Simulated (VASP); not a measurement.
**BaBrF: input slips in a band-gap run and what they do**

Some runs for the gap of BaBrF get a fault in the input on purpose. Which of them show, and how? The starting structure is a measured crystal structure from the Crystallography Open Database. Cell and atoms stay as given unless a step says otherwise.

Program: VASP 6.6.1. Level of theory: Kohn-Sham DFT with plane waves and PAW; LDA. Results are calculated unless marked as measured.

## 1. Starting point

Symmetry: P4/nmm, No. 129, tetragonal system. The conventional cell has a = 4.508 Å, b = 4.508 Å, c = 7.441 Å, α = 90.00°, β = 90.00°, γ = 90.00°. Ba has 4 F at 2.67 Å and 6 Br at 3.40 to 4.03 Å nearest. Nearest to Br lie 6 Ba at 3.40 to 4.03 Å and 4 F at 3.45 Å. F has 4 Ba at 2.67 Å nearest. Farther neighbours and most contacts between anions are not listed.

Coordinates:

```
Ba Br F
1.0
     4.50800    0.00000    0.00000
     0.00000    4.50800    0.00000
     0.00000    0.00000    7.44100
Ba Br F
2 2 2
Direct
  0.00000 0.50000 0.80890
  0.50000 0.00000 0.19110
  0.00000 0.50000 0.35030
  0.50000 0.00000 0.64970
  0.50000 0.50000 0.00000
  0.00000 0.00000 0.00000
```

## 2. Reference bands

Contents of INCAR:

```
SYSTEM = BaBrF
PREC = Accurate
ENCUT = 460
EDIFF = 1E-06
NELM = 100
ISMEAR = 0
SIGMA = 0.03
LREAL = .FALSE.
ALGO = Normal
GGA = CA
NBANDS = 40
LORBIT = 11
LWAVE = .FALSE.
LCHARG = .FALSE.
KPAR = 4
```

Contents of POSCAR:

```
BaBrF
1.0
    4.5080000000      0.0000000000      0.0000000000
    0.0000000000      4.5080000000      0.0000000000
    0.0000000000      0.0000000000      7.4410000000
Ba Br F
2 2 2
Direct
    0.0000000000      0.5000000000      0.8089000000
    0.5000000000      0.0000000000      0.1911000000
    0.0000000000      0.5000000000      0.3503000000
    0.5000000000      0.0000000000      0.6497000000
    0.5000000000      0.5000000000      0.0000000000
    0.0000000000      0.0000000000      0.0000000000
```

Contents of KPOINTS:

```
Automatic mesh
0
Gamma
6 6 4
0 0 0
```

Contents of KPOINTS_OPT:

```
Line mode
8
Line-mode
Reciprocal
  0.00000000   0.00000000   0.00000000 GAMMA
  0.00000000   0.50000000   0.00000000 X

  0.00000000   0.50000000   0.00000000 X
  0.50000000   0.50000000   0.00000000 M

  0.50000000   0.50000000   0.00000000 M
  0.00000000   0.00000000   0.00000000 GAMMA

  0.00000000   0.00000000   0.00000000 GAMMA
  0.00000000   0.00000000   0.50000000 Z

  0.00000000   0.00000000   0.50000000 Z
  0.00000000   0.50000000   0.50000000 R

  0.00000000   0.50000000   0.50000000 R
  0.50000000   0.50000000   0.50000000 A

  0.50000000   0.50000000   0.50000000 A
  0.00000000   0.00000000   0.50000000 Z

  0.00000000   0.50000000   0.00000000 X
  0.00000000   0.50000000   0.50000000 R

  0.50000000   0.50000000   0.00000000 M
  0.50000000   0.50000000   0.50000000 A
```

The projector-augmented-wave data sets are Ba_sv, Br and F (LDA family, release 64).

Launch:

```sh
$ mpirun -np 4 vasp_std
```

Log:

```text
[banner, memory and clock lines left out]
running    4 mpi-ranks, on    1 nodes
 distrk:  each k-point on    1 cores,    4 groups
 distr:  one band on    1 cores,    1 groups

 POSCAR found type information on POSCAR BaBrF
 POSCAR found :  3 types and       6 ions
 LDA part: xc-table for (Slater(with rela. corr.)+CA(PZ))
 , standard interpolation
 POSCAR, INCAR and KPOINTS ok, starting setup
 FFT: planning ... GRIDC
 FFT: planning ... GRID_SOFT
 FFT: planning ... GRID
 WAVECAR not read
 entering main loop
       N       E                     dE             d eps       ncg     rms          rms(c)
DAV:   1     0.282607437738E+03    0.28261E+03   -0.20098E+04  2400   0.971E+02
DAV:   2    -0.154970652187E+02   -0.29810E+03   -0.28379E+03  3256   0.223E+02
DAV:   3    -0.339096306648E+02   -0.18413E+02   -0.18268E+02  3024   0.566E+01
DAV:   4    -0.343232391883E+02   -0.41361E+00   -0.41284E+00  3576   0.722E+00
DAV:   5    -0.343261230259E+02   -0.28838E-02   -0.28838E-02  3000   0.550E-01    0.928E+00
DAV:   6    -0.324238633001E+02    0.19023E+01   -0.57681E+00  2560   0.134E+01    0.492E+00
DAV:   7    -0.323511770450E+02    0.72686E-01   -0.47875E-01  2864   0.298E+00    0.267E+00
DAV:   8    -0.322891041445E+02    0.62073E-01   -0.97745E-02  2664   0.167E+00    0.450E-01
DAV:   9    -0.322858453663E+02    0.32588E-02   -0.14648E-02  3288   0.664E-01    0.157E-01
DAV:  10    -0.322859951946E+02   -0.14983E-03   -0.30377E-03  2720   0.252E-01    0.646E-02
DAV:  11    -0.322859751141E+02    0.20080E-04   -0.26568E-04  3088   0.850E-02    0.333E-02
DAV:  12    -0.322859693734E+02    0.57407E-05   -0.64342E-05  2800   0.379E-02    0.847E-03
DAV:  13    -0.322859686201E+02    0.75332E-06   -0.40758E-06  3096   0.119E-02
   1 F= -.32285969E+02 E0= -.32285969E+02  d E =-.455643E-13
 Start KPOINTS_OPT (optional k-point list driver)
k-point batch [1-30\72]
       N       E                     dE             ncg
DAV:   1    -0.250440551579E+04   -0.24107E+05     2400
DAV:   2    -0.112592042558E+05   -0.87548E+04     3336
DAV:   3    -0.117833904645E+05   -0.52419E+03     3056
DAV:   4    -0.117943589789E+05   -0.10969E+02     3616
DAV:   5    -0.117944090592E+05   -0.50080E-01     3016
DAV:   6    -0.117944103884E+05   -0.13292E-02     3400
DAV:   7    -0.117944103996E+05   -0.11145E-04     2616
DAV:   8    -0.117944104000E+05   -0.43444E-06     2104
[...]
k-point batch [61-72\72]
       N       E                     dE             ncg
DAV:   1     0.182838175954E+05   -0.16379E+05      960
DAV:   2     0.147810352408E+05   -0.35028E+04     1400
DAV:   3     0.145834221104E+05   -0.19761E+03     1216
DAV:   4     0.145795836465E+05   -0.38385E+01     1408
DAV:   5     0.145795541517E+05   -0.29495E-01     1208
DAV:   6     0.145795529288E+05   -0.12229E-02     1328
DAV:   7     0.145795529220E+05   -0.68489E-05     1064
DAV:   8     0.145795529217E+05   -0.22593E-06      888
```

Wall time 2.3 min (4 MPI ranks of AMD EPYC 7R43, shared host); peak memory 1.2 GiB.

Lines that name or quote the potential files are left out of all logs, and their timing lines are given in words.

OUTCAR, selected parts (step 2):

```text
ion  position               nearest neighbor table
   1  0.000  0.500  0.809-   5 2.67   6 2.67   6 2.67   5 2.67   4 3.40   4 3.40   4 3.40   4 3.40
                             3 3.41   2 4.27   2 4.27   2 4.27   2 4.27
   2  0.500  0.000  0.191-   5 2.67   6 2.67   5 2.67   6 2.67   3 3.40   3 3.40   3 3.40   3 3.40
                             4 3.41   1 4.27   1 4.27   1 4.27   1 4.27
   3  0.000  0.500  0.350-   2 3.40   2 3.40   2 3.40   2 3.40   1 3.41
   4  0.500  0.000  0.650-   1 3.40   1 3.40   1 3.40   1 3.40   2 3.41
   5  0.500  0.500  0.000-   1 2.67   2 2.67   2 2.67   1 2.67
   6  0.000  0.000  0.000-   1 2.67   2 2.67   1 2.67   2 2.67

  LATTYP: Found a simple tetragonal cell.
 ALAT       =     4.5080000000
 C/A-ratio  =     1.6506211180

 Subroutine GETGRP returns: Found 16 space group operations
 (whereof  8 operations were pure point group operations)

The static configuration has the point symmetry D_2d.
 The point group associated with its full space group is D_4h.

 Found     30 irreducible k-points:

   k-points           NKPTS =     30   k-points in BZ     NKDIM =     30   number of bands    NBANDS=     40

   dimension x,y,z NGX =    32 NGY =   32 NGZ =   54
   dimension x,y,z NGXF=    64 NGYF=   64 NGZF=  108

   ENCUT  =  460.0 eV  33.81 Ry    5.81 a.u.   7.88  7.88 13.01*2*pi/ulx,y,z

   NELECT =      48.0000    total number of electrons

 k-points in reciprocal lattice and weights: Automatic mesh
   0.00000000  0.00000000  0.00000000       0.007
   0.16666667  0.00000000  0.00000000       0.028
   0.33333333  0.00000000  0.00000000       0.028
   0.50000000  0.00000000  0.00000000       0.014
   0.16666667  0.16666667  0.00000000       0.028
   0.33333333  0.16666667  0.00000000       0.056
   0.50000000  0.16666667  0.00000000       0.028
   0.33333333  0.33333333  0.00000000       0.028
   0.50000000  0.33333333  0.00000000       0.028
[...]
0.50000000  0.33333333  0.50000000       0.028
   0.50000000  0.50000000  0.50000000       0.007

 average (electrostatic) potential at core
       1 -36.2497       2 -36.2497       3 -69.2205       4 -69.2205       5 -77.0465
       6 -77.0465

 E-fermi :   0.1984

 k-point     1 :       0.0000    0.0000    0.0000
  band No.  band energies     occupation
    ...
     20      -0.7622      2.00000
     21      -0.7622      2.00000
     22      -0.0006      2.00000
     23       0.0565      2.00000
     24       0.0565      2.00000
     25       4.6839      0.00000
     26       5.0837      0.00000
     27       5.9230      0.00000
     28       6.3244      0.00000
     29       6.3616      0.00000
    ...

 k-point     2 :       0.1667    0.0000    0.0000
  band No.  band energies     occupation
    ...
     20      -0.8678      2.00000
     21      -0.7820      2.00000
     22      -0.2550      2.00000
     23      -0.0782      2.00000
     24      -0.0252      2.00000
     25       5.1545      0.00000
     26       5.6428      0.00000
     27       5.9561      0.00000
     28       6.4462      0.00000
     29       6.6271      0.00000
    ...

 k-point     3 :       0.3333    0.0000    0.0000
  band No.  band energies     occupation
    ...
     20      -1.0393      2.00000
     21      -0.7752      2.00000
     22      -0.4770      2.00000
     23      -0.3702      2.00000
     24      -0.1167      2.00000
     25       5.8977      0.00000
     26       5.9832      0.00000
     27       6.1698      0.00000
     28       6.3441      0.00000
     29       6.3811      0.00000
    ...

  Total       -2.8916796     -2.8916796     -2.7833100      0.0000000     -0.0000000      0.0000000
  in kB      -30.6380865    -30.6380865    -29.4898829      0.0000000     -0.0000000      0.0000000
  external PRESSURE =     -30.2553520 kB  Pullay stress =       0.0000000 kB

  energy-cutoff  :      460.00
  volume of cell :      151.22
      direct lattice vectors                 reciprocal lattice vectors
     4.508000000  0.000000000  0.000000000     0.221827862  0.000000000  0.000000000
     0.000000000  4.508000000  0.000000000     0.000000000  0.221827862  0.000000000
     0.000000000  0.000000000  7.441000000     0.000000000  0.000000000  0.134390539

 POSITION                                       TOTAL-FORCE (eV/Angst)
 -----------------------------------------------------------------------------------
      0.00000      2.25400      6.01902         0.000000      0.000000      0.088174
      2.25400      0.00000      1.42198        -0.000000      0.000000     -0.088174
      0.00000      2.25400      2.60658        -0.000000      0.000000     -0.021984
      2.25400      0.00000      4.83442         0.000000      0.000000      0.021984
      2.25400      2.25400      0.00000         0.000000      0.000000      0.000000
      0.00000      0.00000      0.00000         0.000000     -0.000000      0.000000
 -----------------------------------------------------------------------------------
    total drift:                                0.000000     -0.000000     -0.000000

  FREE ENERGIE OF THE ION-ELECTRON SYSTEM (eV)
  ---------------------------------------------------
  free  energy   TOTEN  =       -32.2859686201 eV

  energy  without entropy=      -32.2859686201  energy(sigma->0) =      -32.28596862

 total charge
# of ion       s       p       d       tot
------------------------------------------
    1        1.996   5.614   0.236   7.846
    2        1.996   5.614   0.236   7.846
    3        1.603   3.280   0.004   4.887
    4        1.603   3.280   0.004   4.887
    5        1.737   4.338   0.000   6.075
    6        1.737   4.338   0.000   6.075
--------------------------------------------------
tot         10.672  26.465   0.480  37.617

[... 3 further parts left out ...]
```

Spin-orbit coupling is off here; with elements this heavy it can split and shift levels by tenths of an eV. At this level the cell is under a tension of 3.0 GPa, so at these settings it is away from equilibrium.

The reference gap is 4.627 eV.

## 3. Bands with a hybrid's name typed into the meta-GGA tag

A slip made on purpose: a hybrid's name typed into the meta-GGA tag. Against step 2 the input has METAGGA = HSE06 and no GGA (also changed: NELM).

Contents of INCAR:

```
SYSTEM = BaBrF
PREC = Accurate
ENCUT = 460
EDIFF = 1E-06
NELM = 60
ISMEAR = 0
SIGMA = 0.03
LREAL = .FALSE.
ALGO = Normal
NBANDS = 40
LORBIT = 11
LWAVE = .FALSE.
LCHARG = .FALSE.
KPAR = 4
METAGGA = HSE06
```

POSCAR is that of step 2.

KPOINTS is that of step 2.

KPOINTS_OPT is that of step 2.

Launch:

```sh
$ mpirun -np 4 vasp_std
```

Log:

```text
[banner, memory and clock lines left out]
running    4 mpi-ranks, on    1 nodes
[...]
|                                                                             |
|     EEEEEEE  RRRRRR   RRRRRR   OOOOOOO  RRRRRR      ###     ###     ###     |
|     E        R     R  R     R  O     O  R     R     ###     ###     ###     |
|     E        R     R  R     R  O     O  R     R     ###     ###     ###     |
|     EEEEE    RRRRRR   RRRRRR   O     O  RRRRRR       #       #       #      |
|     E        R   R    R   R    O     O  R   R                               |
|     E        R    R   R    R   O     O  R    R      ###     ###     ###     |
|     EEEEEEE  R     R  R     R  OOOOOOO  R     R     ###     ###     ###     |
|                                                                             |
|     Error: One of the selected functionals does not exist.                  |
|                                                                             |
|       ---->  I REFUSE TO CONTINUE WITH THIS SICK JOB ... BYE!!! <----       |
|                                                                             |

1
1
1
1
```

It took 3.8 s on 4 MPI ranks.

VASP stopped with this message: “Error: One of the selected functionals does not exist”.

## 4. Bands with too few electronic steps

A slip made on purpose: too few electronic steps. Against step 2 the input has NELM = 4.

Contents of INCAR:

```
SYSTEM = BaBrF
PREC = Accurate
ENCUT = 460
EDIFF = 1E-06
NELM = 4
ISMEAR = 0
SIGMA = 0.03
LREAL = .FALSE.
ALGO = Normal
GGA = CA
NBANDS = 40
LORBIT = 11
LWAVE = .FALSE.
LCHARG = .FALSE.
KPAR = 4
```

POSCAR is that of step 3.

KPOINTS is that of step 3.

KPOINTS_OPT is that of step 3.

Launch:

```sh
$ mpirun -np 4 vasp_std
```

Log:

```text
[... set-up lines as in an earlier step ...]
 entering main loop
       N       E                     dE             d eps       ncg     rms          rms(c)
[... 4 cycles as in an earlier step ...]
 -----------------------------------------------------------------------------
|                                                                             |
|           W    W    AA    RRRRR   N    N  II  N    N   GGGG   !!!           |
|           W    W   A  A   R    R  NN   N  II  NN   N  G    G  !!!           |
|           W    W  A    A  R    R  N N  N  II  N N  N  G       !!!           |
|           W WW W  AAAAAA  RRRRR   N  N N  II  N  N N  G  GGG   !            |
|           WW  WW  A    A  R   R   N   NN  II  N   NN  G    G                |
|           W    W  A    A  R    R  N    N  II  N    N   GGGG   !!!           |
|                                                                             |
|     The electronic self-consistency was not achieved in the given           |
|     number of steps (NELM). The forces and other quantities evaluated       |
|     might not be reliable so examine the results carefully. If you find     |
|     spurious results, we suggest increasing NELM, if you were close to      |
|     convergence or switching to a different ALGO or adjusting the           |
|     density mixing parameters otherwise.                                    |
|                                                                             |
 -----------------------------------------------------------------------------

   1 F= -.34323239E+02 E0= -.34323239E+02  d E =-.414902E-21
 Start KPOINTS_OPT (optional k-point list driver)
k-point batch [1-30\72]
       N       E                     dE             ncg
DAV:   1    -0.275631217811E+04   -0.24359E+05     2400
DAV:   2    -0.115375654308E+05   -0.87813E+04     3312
DAV:   3    -0.120667662559E+05   -0.52920E+03     3064
DAV:   4    -0.120785097228E+05   -0.11743E+02     3608
[...]
k-point batch [61-72\72]
       N       E                     dE             ncg
DAV:   1     0.181804800860E+05   -0.16483E+05      960
DAV:   2     0.146711386942E+05   -0.35093E+04     1392
DAV:   3     0.144698660445E+05   -0.20127E+03     1216
DAV:   4     0.144657908779E+05   -0.40752E+01     1400
```

Run time: 38 s. Hardware: 4 MPI ranks; peak memory 1.2 GiB.

Parts of OUTCAR (step 4):

```text
  Total       39.0629108     39.0629108     41.8341770      0.0000000      0.0000000      0.0000000
  in kB      413.8815478    413.8815478    443.2438241      0.0000000      0.0000000      0.0000000
  external PRESSURE =     423.6689733 kB  Pullay stress =       0.0000000 kB

 POSITION                                       TOTAL-FORCE (eV/Angst)
 -----------------------------------------------------------------------------------
      0.00000      2.25400      6.01902        -0.000000      0.000000     -0.008790
      2.25400      0.00000      1.42198        -0.000000     -0.000000      0.008790
      0.00000      2.25400      2.60658        -0.000000     -0.000000     -0.380163
      2.25400      0.00000      4.83442        -0.000000     -0.000000      0.380163
      2.25400      2.25400      0.00000        -0.000000      0.000000      0.000000
      0.00000      0.00000      0.00000         0.000000     -0.000000      0.000000
 -----------------------------------------------------------------------------------
    total drift:                                0.000000     -0.000000     -0.000000

  FREE ENERGIE OF THE ION-ELECTRON SYSTEM (eV)
  ---------------------------------------------------
  free  energy   TOTEN  =       -34.3232391883 eV

  energy  without entropy=      -34.3232391883  energy(sigma->0) =      -34.32323919

[... 2 parts as in an earlier step ...]

[... 1 further part left out ...]
[key lines of the parts left out:]
E-fermi :   0.2230
```

The electronic loop didn't reach EDIFF within its 4 cycles (NELM).

(Continued in part 2 of 2.)

[Lines on the potential files, build, host, timing and source positions are cut from VASP's logs without a mark.]

[Logs are printed without paths, hosts, clocks, repeated set-up lines and the standing remarks that a program may print on its own settings, such as how far it seeks lower states.]

[Hosts, paths, dates, database ids (printed as entryN), source tags and the programs' standing remarks are cut or masked in the printed files.]
